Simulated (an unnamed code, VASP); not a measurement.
**SnS2: VASP beside the unnamed code**

Wanted: the spread between two codes on one cell, functional and k mesh.

Method: plane waves, with VASP 6.6.1 beside it; zone-centre phonons at PBEsol with D3(BJ), in the unnamed code.

### 1. Starting point

Symmetry: P-3m1, No. 164, trigonal system. Conventional cell: a = 3.625 Å, b = 3.625 Å, c = 5.573 Å, α = 90.00°, β = 90.00°, γ = 120.00°. Nearest to Sn lie 6 S at 2.56 Å. Nearest to S lie 3 Sn at 2.56 Å. Farther neighbours and most contacts between anions are not listed.

### 2. The unnamed code: zone-centre phonons, PBEsol with D3(BJ)

The unnamed code runs on its default PAW (the set named soft_2) files.

Second derivatives magnify differences that forces hide, and they need a tight electronic threshold.

The input, input.yaml:

```yaml
crystal:
  lattice:
    - [3.624706136, 0.0, 0.0]
    - [-1.812353068, 3.139087595, 0.0]
    - [0.0, 0.0, 5.5734214735]
  atoms:
    - { symbol: Sn, position: [0.0, 0.0, 0.0] }
    - { symbol: S, position: [0.6666666667, 0.3333333333, 0.7355197831] }
    - { symbol: S, position: [0.3333333333, 0.6666666667, 0.2644802169] }
hamiltonian:
  xc: pbesol
  pseudopotentials: { kind: paw }
  dispersion: d3bj
kpoints:
  mp_grid: { grid: [10, 10, 6] }
scf:
  occupations: { method: gaussian, width: 0.03 }
phonons:
  method: dfpt
  qpoints: [[0, 0, 0]]
```

Run with:

```console
$ dft run input.yaml --threads 4 --pin off --max-ram 9216MiB --backend cpu --events-out ev --progress --plain --runs-dir out
```

Numbers of over 12 decimals in the logs are rounded to 6 here.

The log of the run:

```text
Engine: dft, aarch64-unknown-linux-gnu
Pseudopotentials: kind: paw
Pseudopotential: Sn, paw, valence charge 14, recommended cutoff 420 eV (normal), Sn.paw
Pseudopotential: S, paw, valence charge 6, recommended cutoff 420 eV (normal), S.paw
Functional definition: PBEsol
  exchange = pbesol_x
  correlation = pbesol_c
Crystal: 3 atoms, lattice volume = 63.416 Å³
Basis set: ecut = 420 eV, 1231 PW (Γ), exchange–correlation on 50×50×80 points (8 copies of the dense FFT grid, shifted against one another)
Bands: 17, of which v1, the nominal top of the filled ones, is band 13 counted from 1 (12 counted from 0)
Symmetry: 12 space group operations
k-points: 172 of 600 (irreducible under 2 space group operations, time reversal used)
Non-local potential: Sn, projectors of the file, l = 0: 2, l = 1: 2, l = 2: 2, l = 3: 2
Non-local potential: S, projectors of the file, l = 0: 2, l = 1: 2, l = 2: 2
PAW form: soft (Blöchl's): semilocal exchange-correlation on the pseudo side does not see the compensation charge
PAW frozen core: Sn, regenerated for the run's functional, and the local potential with it (the file was generated under x = pbe(κ = 0.804, μ = 0.219515), c = pbe(β = 0.066725))
PAW frozen core: S, regenerated for the run's functional, and the local potential with it (the file was generated under x = pbe(κ = 0.804, μ = 0.219515), c = pbe(β = 0.066725))
PAW one-centre angular grid: Sn, 590 points (default); XC on 64 Gauss nodes
PAW one-centre angular grid: S, 110 points (default); XC on 64 Gauss nodes
Initial density: superposition of atomic densities (neutral atoms: chi_scale 0, normalization atom), corrected by the library's trained network
Initial wavefunctions: pseudopotential atomic-orbital guess
Functional: x = pbesol(κ = 0.804, μ = 0.123457), c = pbesol(β = 0.046)
SCF iter   1: F=—  HF=-7721.720507 eV  |F-HF|=—  |Δ(HF+E_count)|=         —  Δρ=4.91e-3  dr2=2.49e-2  ethr=1.77e-3  ⟨swp⟩=6.3  Hψ=17456  notcnv=0
preconditioner: auto → Resta (q_TF=auto, 2.352 Å⁻¹)  ε∞=3.2  [insulator: Δε(μ)=0.941 eV  Ē_g=16.063 eV  σ=0.030 eV  W_gap=1.00  n_scr=22 (ndim 8)  ℏωp=23.8 eV  f_vac=0.011  D(μ)=0.00/eV (n_scr^D=0)  ε∞_Penn≈3.2]
SCF iter   2: F=—  HF=-7721.712533 eV  |F-HF|=—  |Δ(HF+E_count)|=   7.97e-3  Δρ=1.98e-3  dr2=2.67e-3  ethr=9.58e-5  ⟨swp⟩=2.6  Hψ=5566  notcnv=0
SCF iter   3: F=—  HF=-7721.711868 eV  |F-HF|=—  |Δ(HF+E_count)|=   6.65e-4  Δρ=5.07e-4  dr2=1.35e-4  ethr=1.03e-5  ⟨swp⟩=2.0  Hψ=5673  notcnv=0
SCF iter   4: F=—  HF=-7721.711880 eV  |F-HF|=—  |Δ(HF+E_count)|=   1.19e-5  Δρ=2.22e-4  dr2=2.79e-5  ethr=5.19e-7  ⟨swp⟩=2.0  Hψ=5072  notcnv=0
SCF iter   5: F=—  HF=-7721.711893 eV  |F-HF|=—  |Δ(HF+E_count)|=   1.27e-5  Δρ=2.80e-5  dr2=5.23e-7  ethr=1.07e-7  ⟨swp⟩=2.4  Hψ=4078  notcnv=0
SCF iter   6: F=—  HF=-7721.711893 eV  |F-HF|=—  |Δ(HF+E_count)|=   1.14e-7  Δρ=5.18e-6  dr2=1.62e-8  ethr=2.01e-9  ⟨swp⟩=2.0  Hψ=5026  notcnv=0
SCF iter   7: F=—  HF=-7721.711893 eV  |F-HF|=—  |Δ(HF+E_count)|=   3.85e-8  Δρ=1.02e-6  dr2=8.16e-10  ethr=6.23e-11  ⟨swp⟩=2.0  Hψ=4205  notcnv=0
SCF iter   8: F=—  HF=-7721.711893 eV  |F-HF|=—  |Δ(HF+E_count)|=   1.06e-9  Δρ=2.29e-7  dr2=3.59e-11  ethr=3.14e-12  ⟨swp⟩=2.0  Hψ=5141  notcnv=0
SCF iter   9: F=-7721.711893 eV  HF=-7721.711893 eV  |F-HF|=1.82e-12  |Δ(HF+E_count)|=  3.64e-11  Δρ=3.54e-8  dr2=1.20e-12  ethr=1.00e-12  ⟨swp⟩=6.1  Hψ=12568  notcnv=0
SCF 1 converged in 9 iterations: F = -7721.711893 eV  dr2 = 1.20e-12
  greatest PAW one-centre occupation: 0.994 electrons in one spin orbital (limit 2), on the Sn atom at site 0 (counted from 0), in its partial waves of l = 2
DFPT response loops at Γ: preconditioner auto → Resta (q_TF=auto, 2.352 Å⁻¹)  ε∞=7.8 (no band partly filled); β = 1.00, the filter's whole step (`scf.mixing.beta` (0.50) is not read by the response loops at its default; to damp them type it under 1.00, their step now; it binds the ground state too); Broyden in place of MSR1
SCF converged after 9 iterations
Free energy (F): -7721.711893 eV
Harris-Foulkes:  -7721.711893 eV  (|F-HF|=1.82e-12)
Internal energy: -7721.711893 eV  (E = F + TS)
E sigma→0 (E₀):  -7721.711893 eV
Fermi energy:    8.201906 eV
--- Per-component energies (eV) ---
  E_band       = -97.311735
  E_kinetic    = 401.915400
  E_local      = -1421.404861  (includes V_loc(G=0)·N_el)
  E_nonlocal   = 29.273713
  E_hartree    = 768.714669
  E_xc         = -570.150690
  E_vxc        = -270.440993  (∫ρ·V_xc dr)
  E_paw        = -5239.540372  (= ΣΔE_a)
  E_vpaw       = -374.084357  (= ΣTr[D̂ρ^β])
  E_aug_tail   = 0.000003  (compensation charges beyond the density's cutoff)
  E_ewald      = -1690.009333
  E_disp       = -0.919160  (pairwise vdW)
  E_core_change = 0.408738  (= ΣΔE_core)
  E_smearing   = -0.000000  (= −TS)
  E_closure    = -0.000000  (closes the sum)
  Σ components = -7721.711893   (vs F -7721.711893, Δ=0.00e0)
--- Band table (eV; the first three rows and the last of 172) ---
  k-point 0: bands = [... 9 lower, 6.7646, 6.9446, 6.9446, 7.7056, 9.2903, 10.9007, 12.8518, 12.8518]
  k-point 1: bands = [... 9 lower, 6.6960, 6.9837, 7.0374, 7.0374, 9.8169, 10.9437, 12.7305, 12.7305]
  k-point 2: bands = [... 9 lower, 6.6213, 6.6213, 7.1618, 7.1618, 10.4651, 11.0211, 12.5066, 12.5066]
  k-point 171: bands = [... 9 lower, 4.2037, 4.5702, 5.8229, 6.7895, 9.7076, 13.0545, 13.9017, 14.0763]
--- Phonons (Γ-DFPT): 4 representative perturbations + reference, on 172 of 600 k-points (Σ response iterations 12) ---
  k mesh reduced under 2 symmetry operations, with k and −k counted as one. Each operation leaves every solved perturbation unchanged. A smaller set is not used because it would not reduce the number of displacements times k-points to solve
  ASR residual: 1.783e-5 → 0.000e0 eV/Å²; symmetrization residual: 6.253e-6 eV/Å²
  pairwise dispersion correction: d3bj (s6 = 1.0, s8 = 2.9491, a1 = 0.4466, a2_bohr = 6.1742), with the weights of each atom's references fixed at the reference crystal's, and the forces and stress that the weights' published response gives there kept as a pressure on the atom's counted neighbours (hamiltonian.dispersion)
  ASR residual per site (eV/Å²): 1.04e-5 1.78e-5 1.78e-5
  Γ frequencies (cm⁻¹): 0.00 0.00 0.00 210.21 210.21 220.30 220.30 313.89 338.93
  non-analytic LO–TO correction: not included (Born effective charges unavailable; polar crystals: no LO–TO splitting at Γ)
--- Phonons (arbitrary-q DFPT): 1 explicit q-point ---
  q = [0, 0, 0] (of the zone-centre solve; hermiticity 6.41e-7, symmetrization 9.49e-8): -0.00 -0.00 0.00 210.21 210.21 220.30 220.30 313.89 338.93
  sum rule: each row above includes the acoustic sum rule's correction from the zone centre's row sums; it moved no ω² by more than (0.39 cm⁻¹)²
```

Elapsed: 26 s, on 4 threads of Arm Neoverse V1, shared host; peak memory 0.84 GiB; 97 s of CPU time.

(Continued in part 2 of 2.)

[Lines on the potential files, build, host, timing and source positions are cut from VASP's logs without a mark.]

[Logs are printed without paths, hosts, clocks, repeated set-up lines and the standing remarks that a program may print on its own settings, such as how far it seeks lower states.]

[Hosts, paths, dates, database ids (printed as entryN), source tags and the programs' standing remarks are cut or masked in the printed files.]
